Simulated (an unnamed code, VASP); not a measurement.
# Cross-check of MgTe between VASP and the unnamed code, part 2 of 2

One calculation is typed for both programs; each brings its own data sets and cutoff. How far apart do they land?

VASP 6.6.1 and the unnamed code.

So far: The structure; the unnamed code: band structure, HSE06, spin-orbit coupling.

### Step 3. VASP: band structure, HSE06, spin-orbit coupling

Level of this step: HSE06, spin-orbit coupling; plane waves and PAW (Te, Mg) (VASP).

The same cell, functional, mesh and smearing now go to VASP, with its own data sets and cutoff.

Lines of VASP's logs that name or quote its potential files are left out.

File INCAR:

```
SYSTEM = MgTe
PREC = Accurate
ENCUT = 350
EDIFF = 1E-06
NELM = 100
ISMEAR = 0
SIGMA = 0.03
LREAL = .FALSE.
ALGO = Normal
LHFCALC = .TRUE.
AEXX = 0.25
GGA = PE
HFSCREEN = 0.2
LASPH = .TRUE.
LNONCOLLINEAR = .TRUE.
MAGMOM = 0 0 0 0 0 0
NBANDS = 20
GGA_COMPAT = .FALSE.
LSORBIT = .TRUE.
PRECFOCK = Fast
LORBIT = 11
LWAVE = .FALSE.
LCHARG = .FALSE.
KPAR = 4
```

File POSCAR:

```
MgTe
1.0
    0.0000000000      3.2319988239      3.2319988239
    3.2319988239      0.0000000000      3.2319988239
    3.2319988239      3.2319988239      0.0000000000
Te Mg
1 1
Direct
    0.2500000000      0.2500000000      0.2500000000
    0.0000000000      0.0000000000      0.0000000000
```

File KPOINTS:

```
Automatic mesh
0
Gamma
4 4 4
0 0 0
```

File KPOINTS_OPT:

```
Line mode
10
Line-mode
Reciprocal
  0.00000000   0.00000000   0.00000000 GAMMA
  0.50000000   0.00000000   0.50000000 X

  0.50000000   0.00000000   0.50000000 X
  0.50000000   0.25000000   0.75000000 W

  0.50000000   0.25000000   0.75000000 W
  0.37500000   0.37500000   0.75000000 K

  0.37500000   0.37500000   0.75000000 K
  0.00000000   0.00000000   0.00000000 GAMMA

  0.00000000   0.00000000   0.00000000 GAMMA
  0.50000000   0.50000000   0.50000000 L

  0.50000000   0.50000000   0.50000000 L
  0.62500000   0.25000000   0.62500000 U

  0.62500000   0.25000000   0.62500000 U
  0.50000000   0.25000000   0.75000000 W

  0.50000000   0.25000000   0.75000000 W
  0.50000000   0.50000000   0.50000000 L

  0.50000000   0.50000000   0.50000000 L
  0.37500000   0.37500000   0.75000000 K

  0.62500000   0.25000000   0.62500000 U
  0.50000000   0.00000000   0.50000000 X
```

The projector-augmented-wave data sets are Te and Mg (PBE family, release 64).

The run is started by

```console
$ mpirun -np 4 vasp_ncl
```

Numbers of over 12 decimals in the logs are rounded to 6 here.

The log of the run:

```text
[banner, memory and clock lines left out]
running    4 mpi-ranks, on    1 nodes
 distrk:  each k-point on    1 cores,    4 groups
 distr:  one band on    1 cores,    1 groups

 POSCAR found type information on POSCAR TeMg
 POSCAR found :  2 types and       2 ions
 LDA part: xc-table for (Slater+PW92), standard interpolation
 found WAVECAR, reading the header
 POSCAR, INCAR and KPOINTS ok, starting setup
 FFT: planning ... GRIDC
 FFT: planning ... GRID_SOFT
 FFT: planning ... GRID
 reading WAVECAR
 the WAVECAR file was read successfully
 initial charge from wavefunction
 entering main loop
       N       E                     dE             d eps       ncg     rms          rms(c)
DAV:   1    -0.762824803330E+01   -0.76282E+01   -0.11875E+00   400   0.724E+00    0.104E+01
DAV:   2    -0.763713241186E+01   -0.88844E-02   -0.30838E-02   448   0.139E+00    0.688E+00
DAV:   3    -0.763637487460E+01    0.75754E-03   -0.64261E-04   488   0.173E-01    0.422E+00
DAV:   4    -0.763611080945E+01    0.26407E-03   -0.14664E-04   464   0.810E-02    0.253E+00
DAV:   5    -0.763606454347E+01    0.46266E-04   -0.58371E-05   472   0.473E-02    0.152E+00
DAV:   6    -0.763607030702E+01   -0.57635E-05   -0.14603E-05   452   0.245E-02    0.907E-01
DAV:   7    -0.763608404985E+01   -0.13743E-04   -0.51986E-06   436   0.146E-02    0.540E-01
DAV:   8    -0.763609587726E+01   -0.11827E-04   -0.21612E-06   468   0.940E-03    0.321E-01
DAV:   9    -0.763610384344E+01   -0.79662E-05   -0.94322E-07   424   0.616E-03    0.190E-01
DAV:  10    -0.763610884632E+01   -0.50029E-05   -0.43741E-07   372   0.435E-03    0.113E-01
DAV:  11    -0.763611258301E+01   -0.37367E-05   -0.27500E-07   324   0.368E-03    0.669E-02
DAV:  12    -0.763611451031E+01   -0.19273E-05   -0.12059E-07   332   0.251E-03    0.394E-02
DAV:  13    -0.763611561486E+01   -0.11046E-05   -0.59455E-08   268   0.179E-03    0.231E-02
DAV:  14    -0.763611632448E+01   -0.70962E-06   -0.29234E-08   244   0.129E-03
   1 F= -.76361163E+01 E0= -.76361163E+01  d E =-.138655E-15  mag=     0.0000     0.0000     0.0000
 Start KPOINTS_OPT (optional k-point list driver)
k-point batch [1-10\100]
       N       E                     dE             ncg
DAV:   1     0.128169771618E+03   -0.77264E+03      400
DAV:   2    -0.144278083335E+03   -0.27245E+03      536
DAV:   3    -0.172373878358E+03   -0.28096E+02      500
DAV:   4    -0.173184910458E+03   -0.81103E+00      564
DAV:   5    -0.173193257155E+03   -0.83467E-02      492
DAV:   6    -0.173193364960E+03   -0.10781E-03      564
DAV:   7    -0.173193366388E+03   -0.14275E-05      456
DAV:   8    -0.173193366415E+03   -0.26810E-07      336
[...]
k-point batch [91-100\100]
       N       E                     dE             ncg
DAV:   1     0.317353019472E+02   -0.19520E+04      400
DAV:   2    -0.200323182055E+03   -0.23206E+03      508
DAV:   3    -0.219674646129E+03   -0.19351E+02      504
DAV:   4    -0.220372833997E+03   -0.69819E+00      576
DAV:   5    -0.220379923929E+03   -0.70899E-02      488
DAV:   6    -0.220380012725E+03   -0.88796E-04      576
DAV:   7    -0.220380014073E+03   -0.13483E-05      456
DAV:   8    -0.220380014105E+03   -0.32301E-07      396
```

Parts of OUTCAR (step 3):

```text
ion  position               nearest neighbor table
   1  0.250  0.250  0.250-   2 2.80   2 2.80   2 2.80   2 2.80
   2  0.000  0.000  0.000-   1 2.80   1 2.80   1 2.80   1 2.80

  LATTYP: Found a face centered cubic cell.
 ALAT       =     6.4639976478

 Subroutine GETGRP returns: Found 24 space group operations
 (whereof 24 operations were pure point group operations)

The static configuration has the point symmetry T_d .

 Found     10 irreducible k-points:

   k-points           NKPTS =     10   k-points in BZ     NKDIM =     64   number of bands    NBANDS=     20

   dimension x,y,z NGX =    28 NGY =   28 NGZ =   28
   dimension x,y,z NGXF=    56 NGYF=   56 NGZF=   56

   ENCUT  =  350.0 eV  25.72 Ry    5.07 a.u.   6.97  6.97  6.97*2*pi/ulx,y,z

   NELECT =       8.0000    total number of electrons

 k-points in reciprocal lattice and weights: Automatic mesh
   0.00000000  0.00000000  0.00000000       0.016
   0.25000000  0.00000000  0.00000000       0.062
  -0.25000000  0.00000000  0.00000000       0.062
   0.50000000  0.00000000  0.00000000       0.062
   0.25000000  0.25000000  0.00000000       0.094
   0.50000000  0.25000000  0.00000000       0.188
   0.50000000 -0.25000000  0.00000000       0.188
  -0.25000000  0.25000000  0.00000000       0.188
   0.50000000  0.50000000  0.00000000       0.047
  -0.25000000  0.50000000  0.25000000       0.094

  exchange ACFDT corr.  =         0.00000000  see jH, gK, PRB 81, 115126

 average (electrostatic) potential at core
       1 -86.9683       2 -34.8854

 E-fermi :   1.7384

 k-point     1 :       0.0000    0.0000    0.0000
  band No.  band energies     occupation
    ...
      4       0.7438      1.00000
      5       1.5769      1.00000
      6       1.5769      1.00000
      7       1.5769      1.00000
      8       1.5769      1.00000
      9       4.4988      0.00000
     10       4.4988      0.00000
     11       7.6956      0.00000
     12       7.6956      0.00000
     13       7.6957      0.00000
    ...

 k-point     2 :       0.2500    0.0000    0.0000
  band No.  band energies     occupation
    ...
      4      -0.8543      1.00000
      5       0.8333      1.00000
      6       0.8333      1.00000
      7       1.3188      1.00000
      8       1.3189      1.00000
      9       5.5794      0.00000
     10       5.5794      0.00000
     11       8.0328      0.00000
     12       8.0328      0.00000
     13       8.0361      0.00000
    ...

 k-point     3 :      -0.2500    0.0000    0.0000
  band No.  band energies     occupation
    ...
      4      -0.8543      1.00000
      5       0.8333      1.00000
      6       0.8333      1.00000
      7       1.3188      1.00000
      8       1.3189      1.00000
      9       5.5794      0.00000
     10       5.5794      0.00000
     11       8.0328      0.00000
     12       8.0328      0.00000
     13       8.0361      0.00000
    ...

  energy-cutoff  :      350.00
  volume of cell :       67.52
      direct lattice vectors                 reciprocal lattice vectors
     0.000000000  3.231998824  3.231998824    -0.154703027  0.154703027  0.154703027
     3.231998824  0.000000000  3.231998824     0.154703027 -0.154703027  0.154703027
     3.231998824  3.231998824  0.000000000     0.154703027  0.154703027 -0.154703027

 POSITION                                       TOTAL-FORCE (eV/Angst)
 -----------------------------------------------------------------------------------
      1.61600      1.61600      1.61600         0.000000      0.000000      0.000000
      0.00000      0.00000      0.00000        -0.000000     -0.000000     -0.000000
 -----------------------------------------------------------------------------------
    total drift:                               -0.000000      0.000000     -0.000000

  FREE ENERGIE OF THE ION-ELECTRON SYSTEM (eV)
  ---------------------------------------------------
  free  energy   TOTEN  =        -7.6361163245 eV

  energy  without entropy=       -7.6361163245  energy(sigma->0) =       -7.63611632

 Spin-Orbit-Coupling matrix elements
 Ion:    1  E_soc:     -0.1695493
 Ion:    2  E_soc:     -0.0001414

 total charge
# of ion       s       p       d       tot
------------------------------------------
    1        1.297   2.320   0.010   3.627
    2        0.168   0.128   0.024   0.319
--------------------------------------------------
tot          1.465   2.448   0.033   3.946

 magnetization (x)
# of ion       s       p       d       tot
------------------------------------------
    1        0.000   0.000   0.000   0.000
    2       -0.000  -0.000  -0.000  -0.000
--------------------------------------------------
tot         -0.000  -0.000   0.000  -0.000

 magnetization (y)
# of ion       s       p       d       tot
------------------------------------------
    1        0.000   0.000   0.000   0.000
    2       -0.000  -0.000   0.000  -0.000
--------------------------------------------------
tot         -0.000   0.000   0.000  -0.000

 magnetization (z)
# of ion       s       p       d       tot
------------------------------------------
    1        0.000   0.000  -0.000   0.000
    2        0.000   0.000   0.000   0.000
--------------------------------------------------
tot          0.000   0.000  -0.000   0.000

[... 3 further parts left out ...]
```

### Step 4. Side by side

Known differences besides the PAW data sets themselves: spin-orbit coupling enters by fully relativistic files in the unnamed code and inside the spheres in VASP; exact exchange at q = 0 is treated differently, which shows on coarse meshes; VASP keeps PBE cores, the unnamed code makes them for the functional; the data sets hold 26 valence electrons in the unnamed code (fully relativistic PAW (standard-fr) files) and 8 in VASP; the cutoff is 420 eV in the unnamed code and 350 eV in VASP; VASP takes a coarser grid for exact exchange (PRECFOCK = Fast). Total energies have different zeros and are not compared.

Both answers:

```tsv
quantity	unnamed code	VASP	difference
gap over the path points (eV)	3.013	2.922	+0.091
```

Levels at points of the path, from each program's valence-band top (eV; 6 filled, then empty):

```tsv
k (reciprocal lattice)	unnamed code	VASP
0.000 0.000 0.000	-0.91 -0.91 0.00 0.00 0.00 0.00 3.01 3.01 6.11 6.11 6.11 6.11	-0.83 -0.83 0.00 0.00 0.00 0.00 2.92 2.92 6.12 6.12 6.12 6.12
0.500 0.000 0.500	-3.64 -3.64 -1.78 -1.78 -1.35 -1.35 3.30 3.30 4.07 4.07 10.21 10.21	-3.61 -3.61 -1.75 -1.75 -1.35 -1.35 3.32 3.32 4.08 4.08 10.28 10.28
0.500 0.222 0.722	-3.41 -3.09 -2.58 -2.10 -1.79 -1.73 4.96 4.97 6.03 6.20 7.03 7.04	-3.38 -3.08 -2.53 -2.10 -1.78 -1.72 4.99 5.00 6.04 6.20 7.01 7.02
0.403 0.347 0.750	-3.48 -3.22 -2.57 -2.22 -1.36 -1.32 4.05 4.09 5.77 5.91 8.13 8.25	-3.44 -3.21 -2.53 -2.21 -1.35 -1.30 4.07 4.10 5.79 5.92 8.13 8.24
0.125 0.125 0.250	-1.93 -1.85 -0.93 -0.79 -0.25 -0.23 4.30 4.36 5.82 5.82 6.41 6.42	-1.90 -1.82 -0.90 -0.77 -0.24 -0.23 4.24 4.29 5.83 5.83 6.42 6.43
0.278 0.278 0.278	-2.71 -2.71 -0.83 -0.83 -0.30 -0.30 4.03 4.03 6.42 6.42 6.43 6.44	-2.69 -2.69 -0.79 -0.79 -0.30 -0.30 3.99 3.99 6.43 6.44 6.44 6.45
0.556 0.389 0.556	-3.67 -3.59 -1.70 -1.53 -0.87 -0.84 4.49 4.51 5.73 5.76 6.82 6.82	-3.65 -3.57 -1.67 -1.51 -0.86 -0.84 4.47 4.50 5.75 5.78 6.83 6.83
0.583 0.250 0.667	-3.46 -3.20 -2.57 -2.21 -1.44 -1.38 4.18 4.23 5.79 5.93 7.88 7.97	-3.43 -3.19 -2.53 -2.20 -1.42 -1.37 4.20 4.24 5.82 5.94 7.88 7.96
0.500 0.306 0.694	-3.42 -3.11 -2.59 -2.15 -1.59 -1.49 4.99 5.07 5.96 6.07 6.90 7.01	-3.39 -3.11 -2.54 -2.15 -1.57 -1.48 5.02 5.10 5.95 6.05 6.91 7.01
0.486 0.486 0.528	-3.81 -3.79 -1.07 -1.03 -0.52 -0.52 3.86 3.88 6.06 6.07 6.19 6.19	-3.79 -3.77 -1.03 -0.99 -0.52 -0.52 3.83 3.85 6.08 6.09 6.21 6.21
```

Among the levels compared (up to four filled and three empty ones at each point), filled levels agree within 74 meV and empty ones within 91 meV.

### Step 5. Results

```
difference in gap over the path points (band structure, HSE06, spin-orbit coupling) : 0.091 eV
```

What this shows: The difference in gap over the path points is 0.091 eV (band structure, HSE06, spin-orbit coupling), beyond the 0.08 eV picked in this series as the mark of a large difference. 1 further run on this material is not shown. Differences of this kind measure data sets and numerical settings, not the functional's error against experiment.

[Lines on the potential files, build, host, timing and source positions are cut from VASP's logs without a mark.]

[Logs are printed without paths, hosts, clocks, repeated set-up lines and the standing remarks that a program may print on its own settings, such as how far it seeks lower states.]

[Hosts, paths, dates, database ids (printed as entryN), source tags and the programs' standing remarks are cut or masked in the printed files.]
